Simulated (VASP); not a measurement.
# YSb (Pm-3m) in VASP: single point with r2SCAN

Aim: the single point of YSb with r2SCAN.

Everything below comes from runs of VASP 6.6.1. Logs are shortened: lines on timing, memory, paths and dates and some standing lists are left out, and cuts for length are marked.

## Step 1: The cell of the first run

It takes space group Pm-3m (No. 221, cubic). The conventional cell has a = 3.899 Å, b = 3.899 Å, c = 3.899 Å, α = 90.00°, β = 90.00°, γ = 90.00°. Within 4.4 Å of Y (site symmetry m-3m) lie 8 Sb at 3.38 Å and 6 Y at 3.90 Å. Within 4.4 Å of Sb (site symmetry m-3m) lie 8 Y at 3.38 Å and 6 Sb at 3.90 Å.

## Step 2: Single point, r2SCAN

Input file POSCAR:

```
YSb
1.0
   -1.2998185498      2.5996370996      2.5996370996
    2.5996370996     -1.2998185498      2.5996370996
    2.5996370996      2.5996370996     -1.2998185498
Y Sb
1 1
Direct
    0.5000000000      0.5000000000      0.5000000000
    0.0000000000      0.0000000000      0.0000000000
```

Input file INCAR.step1:

```
  ALGO = Normal
  EDIFF = 1E-4
  ENCUT = 520
  GGA = PE
  ISMEAR = 0
  LASPH = T
  LCHARG = F
  LREAL = F
  LWAVE = T
  NBANDS = 15
  NELM = 80
  PREC = Accurate
  SIGMA = 0.15
```

Input file INCAR.step2:

```
  ALGO = Normal
  EDIFF = 1E-6
  ENCUT = 520
  ISIF = 2
  ISMEAR = 0
  ISTART = 1
  LASPH = T
  LCHARG = T
  LELF = T
  LMIXTAU = T
  LREAL = F
  LVHAR = T
  LWAVE = F
  METAGGA = R2SCAN
  NBANDS = 15
  NELM = 80
  PREC = Accurate
  SIGMA = 0.15
```

Input file KPOINTS:

```
k-points
0
Gamma
  14 14 14
```

Potentials or basis: VASP PAW PBE potentials, release 64 (Y_sv, Sb).

Command:

```sh
> cat potpaw_PBE.64/Y_sv/POTCAR potpaw_PBE.64/Sb/POTCAR > POTCAR
> cp INCAR.step1 INCAR
> mpirun -np 1 vasp_std > vasp.out
> cp INCAR.step2 INCAR
> mpirun -np 1 vasp_std > vasp.out
```

OUTCAR:

```text
EDIFF = 1E-6
   ENCUT = 520
   ISIF = 2
   ISMEAR = 0
   ISTART = 1
   LASPH = T
   LREAL = F
   METAGGA = R2SCAN
   NELM = 80
   PREC = Accurate

 ion  position               nearest neighbor table
   1  0.500  0.500  0.500-   2 3.38   2 3.38   2 3.38   2 3.38   2 3.38   2 3.38   2 3.38   2 3.38

   2  0.000  0.000  0.000-   1 3.38   1 3.38   1 3.38   1 3.38   1 3.38   1 3.38   1 3.38   1 3.38

  LATTYP: Found a simple cubic cell.
 ALAT       =     3.8994556494

  Lattice vectors:

 A1 = (  -1.2998185498,   2.5996370996,   2.5996370996)
 A2 = (   2.5996370996,  -1.2998185498,   2.5996370996)
 A3 = (   2.5996370996,   2.5996370996,  -1.2998185498)

Analysis of symmetry for initial positions (statically):
=====================================================================
 Subroutine PRICEL returns:
 Original cell was already a primitive cell.

 Routine SETGRP: Setting up the symmetry group for a
 simple cubic supercell.

 Subroutine GETGRP returns: Found 48 space group operations
 (whereof 48 operations were pure point group operations)
 out of a pool of 48 trial point group operations.

The static configuration has the point symmetry O_h .

Analysis of symmetry for dynamics (positions and initial velocities):
=====================================================================
 Subroutine PRICEL returns:
 Original cell was already a primitive cell.

 Routine SETGRP: Setting up the symmetry group for a
 simple cubic supercell.

 Subroutine GETGRP returns: Found 48 space group operations
 (whereof 48 operations were pure point group operations)
 out of a pool of 48 trial point group operations.

The dynamic configuration has the point symmetry O_h .

 Subroutine INISYM returns: Found 48 space group operations
 (whereof 48 operations are pure point group operations),
 and found     1 'primitive' translations

----------------------------------------------------------------------------------------

                                     Primitive cell

  volume of cell :      59.2942

  direct lattice vectors                    reciprocal lattice vectors
    -1.299818550  2.599637100  2.599637100    -0.085482017  0.170964034  0.170964034
     2.599637100 -1.299818550  2.599637100     0.170964034 -0.085482017  0.170964034
     2.599637100  2.599637100 -1.299818550     0.170964034  0.170964034 -0.085482017

  length of vectors
     3.899455649  3.899455649  3.899455649     0.256446050  0.256446050  0.256446050

  position of ions in fractional coordinates (direct lattice)
     0.500000000  0.500000000  0.500000000
     0.000000000  0.000000000  0.000000000

  ion indices of the primitive-cell ions
   primitive index   ion index
                 1           1
                 2           2

----------------------------------------------------------------------------------------

 KPOINTS: k-points

Automatic generation of k-mesh.
 Grid dimensions read from file:
 generate k-points for:   14   14   14

 Generating k-lattice:

  Cartesian coordinates                     Fractional coordinates (reciprocal lattice)
    -0.006105858  0.012211717  0.012211717     0.071428571  0.000000000  0.000000000
     0.012211717 -0.006105858  0.012211717     0.000000000  0.071428571  0.000000000
     0.012211717  0.012211717 -0.006105858     0.000000000  0.000000000  0.071428571

  Length of vectors
     0.018317575  0.018317575  0.018317575

  Shift w.r.t. Gamma in fractional coordinates (k-lattice)
     0.000000000  0.000000000  0.000000000

 Subroutine IBZKPT returns following result:
 ===========================================

 Found    120 irreducible k-points:

 Following reciprocal coordinates:
            Coordinates               Weight
  0.000000  0.000000  0.000000      1.000000
  0.071429  0.000000  0.000000      6.000000
  0.142857  0.000000  0.000000      6.000000
  0.214286  0.000000  0.000000      6.000000
  0.285714  0.000000  0.000000      6.000000
  0.357143  0.000000  0.000000      6.000000
[... 16 lines left out ...]
  0.285714  0.214286 -0.000000     24.000000
  0.357143  0.214286 -0.000000     24.000000
 [... further k-points ...]
   k-points           NKPTS =    120   k-points in BZ     NKDIM =    120   number of bands    NBANDS=     15
   number of dos      NEDOS =    301   number of ions     NIONS =      2
   total plane-waves  NPLWV =  27000
   dimension x,y,z NGX =    30 NGY =   30 NGZ =   30
   dimension x,y,z NGXF=    60 NGYF=   60 NGZF=   60
   ions per type =               1   1
   NGX,Y,Z   is equivalent  to a cutoff of  12.79, 12.79, 12.79 a.u.
   NGXF,Y,Z  is equivalent  to a cutoff of  25.58, 25.58, 25.58 a.u.
 SYSTEM =  unknown system
   PREC   = accura    normal or accurate (medium, high low for compatibility)
   ISTART =      1    job   : 0-new  1-cont  2-samecut
   ICHARG =      0    charge: 1-file 2-atom 10-const
   ISPIN  =      1    spin polarized calculation?
   LNONCOLLINEAR =      F non collinear calculations
   LSORBIT =      F    spin-orbit coupling
   LASPH  =      T    aspherical Exc in radial PAW
   ENCUT  =  520.0 eV  38.22 Ry    6.18 a.u.   7.25  7.25  7.25*2*pi/ulx,y,z
   NELM   =     80;   NELMIN=  2; NELMDL=  0     # of ELM steps
   EDIFF  = 0.1E-05   stopping-criterion for ELM
   LREAL  =      F    real-space projection
   EDIFFG = 0.1E-04   stopping-criterion for IOM
   NSW    =      0    number of steps for IOM
   IBRION =     -1    ionic relax: 0-MD 1-quasi-New 2-CG
   NFREE  =      0    steps in history (QN), initial steepest desc. (CG)
   ISIF   =      2    stress and relaxation
   ISYM   =      2    0-nonsym 1-usesym 2-fastsym
   POTIM  = 0.5000    time-step for ionic-motion
   TEBEG  =    0.0;   TEEND  =   0.0 temperature during run
   PSTRESS=    0.0 pullay stress
   NELECT =      16.0000    total number of electrons
   NUPDOWN=      -1.0000    fix difference up-down
   EMIN   =  10.00;   EMAX   =-10.00  energy-range for DOS
   EFERMI =   0.00;   METHOD = LEGACY
   ISMEAR =     0;   SIGMA  =   0.15  broadening in eV -4-tet -1-fermi 0-gaus
   EFERMI_NEDOS =   21; number of points for ismear=-14 and -15
   IALGO  =     38    algorithm
   IMIX   =      4    mixing-type and parameters
     AMIX     =   0.40;   BMIX     =  1.00
     AMIX_MAG =   1.60;   BMIX_MAG =  1.00
  volume/ion in A,a.u.               =      29.65       200.07
  Fermi-wavevector in a.u.,A,eV,Ry     =   1.057899  1.999139 15.226962  1.119150
  Thomas-Fermi vector in A             =   2.193189
   LORBIT       =      0    0 simple, 1 ext, 2 COOP (PROOUT), +10 PAW based schemes
   METAGGA = R2SCAN    functional components
   LHFCALC =     F    Hartree Fock is set to
   AEXX    =    0.0000 exact exchange contribution
   IVDW    =     0    specifies the selected vdW correction
   LEPSILON=     F    determine dielectric tensor
   LRPA    =     F    only Hartree local field effects (RPA)
 non-spin polarized calculation
 Gauss-broadening in eV      SIGMA  =   0.15
  energy-cutoff  :      520.00
  volume of cell :       59.29
 maximum number of plane-waves:      1628
 NGX is ok and might be reduce to    30
   NGX = 15   NGY = 15   NGZ = 15

 number of electron      15.9999998 magnetization

 Free energy of the ion-electron system (eV)
  ---------------------------------------------------
  ext. energy  EPLUGINS =         0.00000000
  ---------------------------------------------------
  free energy    TOTEN  =       -47.82640417 eV

  energy without entropy =      -47.81498723  energy(sigma->0) =      -47.82069570

 E-fermi :   5.7003     XC(G=0): -10.2905

 val. band max:        5.6972332144   @ k =   0.4286   0.2857   0.0000
 cond. band min:       5.7027306848   @ k =   0.0714   0.0714   0.0000
 fundamental gap:      0.0054974704
 Fermi energy:         5.7002565172

 k-point     1 :       0.0000    0.0000    0.0000
  band No.  band energies     occupation
      1     -39.5181      2.00000
      2     -18.7529      2.00000
      3     -18.7529      2.00000
      4     -18.7529      2.00000
      5      -5.0590      2.00000
      6       5.2627      1.99996
      7       5.2627      1.99996
      8       5.8095      0.30310
      9       5.8095      0.30310
     10       5.8095      0.30310
     11       8.6095      0.00000
     12       8.6095      0.00000
     13       8.6095      0.00000
     14       8.8266      0.00000
     15      14.1894      0.00000

 k-point     2 :       0.0714    0.0000    0.0000
  band No.  band energies     occupation
      1     -39.5177      2.00000
      2     -18.7600      2.00000
      3     -18.7522      2.00000
      4     -18.7522      2.00000
      5      -5.0119      2.00000
      6       4.7388      2.00000
      7       5.2912      1.99989
      8       5.7499      0.63982
      9       5.7499      0.63982
     10       6.0850      0.00029
     11       8.6187      0.00000
     12       8.7019      0.00000
     13       8.7019      0.00000
     14       9.1485      0.00000
     15      13.9079      0.00000

 k-point     3 :       0.1429    0.0000    0.0000
  band No.  band energies     occupation
      1     -39.5167      2.00000
      2     -18.7797      2.00000
      3     -18.7501      2.00000
      4     -18.7501      2.00000
      5      -4.8740      2.00000
      6       3.8404      2.00000
      7       5.3738      1.99792
      8       5.5959      1.67505
      9       5.5959      1.67505
     10       6.4794      0.00000
     11       8.6446      0.00000
     12       8.9597      0.00000
     13       8.9597      0.00000
     14       9.8400      0.00000
     15      13.2790      0.00000
[... 343 lines left out ...]
 k-point    23 :       0.2857    0.2143   -0.0000
  band No.  band energies     occupation
      1     -39.5107      2.00000
      2     -18.8315      2.00000
      3     -18.7965      2.00000
      4     -18.7390      2.00000
      5      -4.0856      2.00000
      6       2.2971      2.00000
      7       3.4647      2.00000
      8       5.4298      1.98923
      9       6.2159      0.00000
     10       7.9362      0.00000
     11       8.2530      0.00000
     12       8.5404      0.00000
     13      10.2047      0.00000
     14      11.7788      0.00000
     15      13.2155      0.00000

 k-point    24 :       0.3571    0.2143   -0.0000
  band No.  band energies     occupation
      1     -39.5092      2.00000
      2     -18.8586      2.00000
      3     -18.7929      2.00000
      4     -18.7364      2.00000
      5      -3.8504      2.00000
      6       1.6734      2.00000
      7       3.6085      2.00000
      8       5.4033      1.99489
      9       6.1685      0.00001
     10       7.9554      0.00000
     11       8.5698      0.00000
     12       8.9124      0.00000
     13      10.1871      0.00000
     14      11.3045      0.00000
     15      12.6515      0.00000

 [... further k-points ...]

------------------------ aborting loop because EDIFF is reached ----------------------------------------

  FORCE on cell =-STRESS in cart. coord.  units (eV):
  Direction    XX          YY          ZZ          XY          YZ          ZX
  --------------------------------------------------------------------------------------
  -------------------------------------------------------------------------------------
  Total       -1.6011204     -1.6011204     -1.6011204     -0.0000000     -0.0000000      0.0000000
  in kB      -43.2635972    -43.2635972    -43.2635972     -0.0000000     -0.0000000      0.0000000
  external PRESSURE =     -43.2635972 kB  Pullay stress =       0.0000000 kB

 VOLUME and BASIS-vectors are now :
 -----------------------------------------------------------------------------
  energy-cutoff  :      520.00
  volume of cell :       59.29
      direct lattice vectors                 reciprocal lattice vectors
    -1.299818550  2.599637100  2.599637100    -0.085482017  0.170964034  0.170964034
     2.599637100 -1.299818550  2.599637100     0.170964034 -0.085482017  0.170964034
     2.599637100  2.599637100 -1.299818550     0.170964034  0.170964034 -0.085482017

 POSITION                                       TOTAL-FORCE (eV/Angst)
 -----------------------------------------------------------------------------------
      1.94973      1.94973      1.94973        -0.000000      0.000000     -0.000000
      0.00000      0.00000      0.00000         0.000000     -0.000000      0.000000
 -----------------------------------------------------------------------------------
    total drift:                                0.000000     -0.000000      0.000000

  FREE ENERGIE OF THE ION-ELECTRON SYSTEM (eV)
  ---------------------------------------------------
  free  energy   TOTEN  =       -47.8264041664 eV

  energy  without entropy=      -47.8149872325  energy(sigma->0) =      -47.82069570
```

It took 4.4 min on 1 thread of Intel Xeon 6975P-C (Granite Rapids), shared host; peak memory 0.27 GiB.

What came out:

```yaml
Free_energy: -47.8264 eV
Pressure: -4.3 GPa
Band_gap_on_the_k_mesh: zero (bands 8 and 9 overlap by 0.49 eV)
```

Caveat: the cell stands under tension; semilocal functionals underestimate gaps, and a narrow one can read as zero; the PAW data sets were made with another functional, which shifts forces and pressure a little; spin-orbit coupling is left out, which moves the levels of the heavy elements.
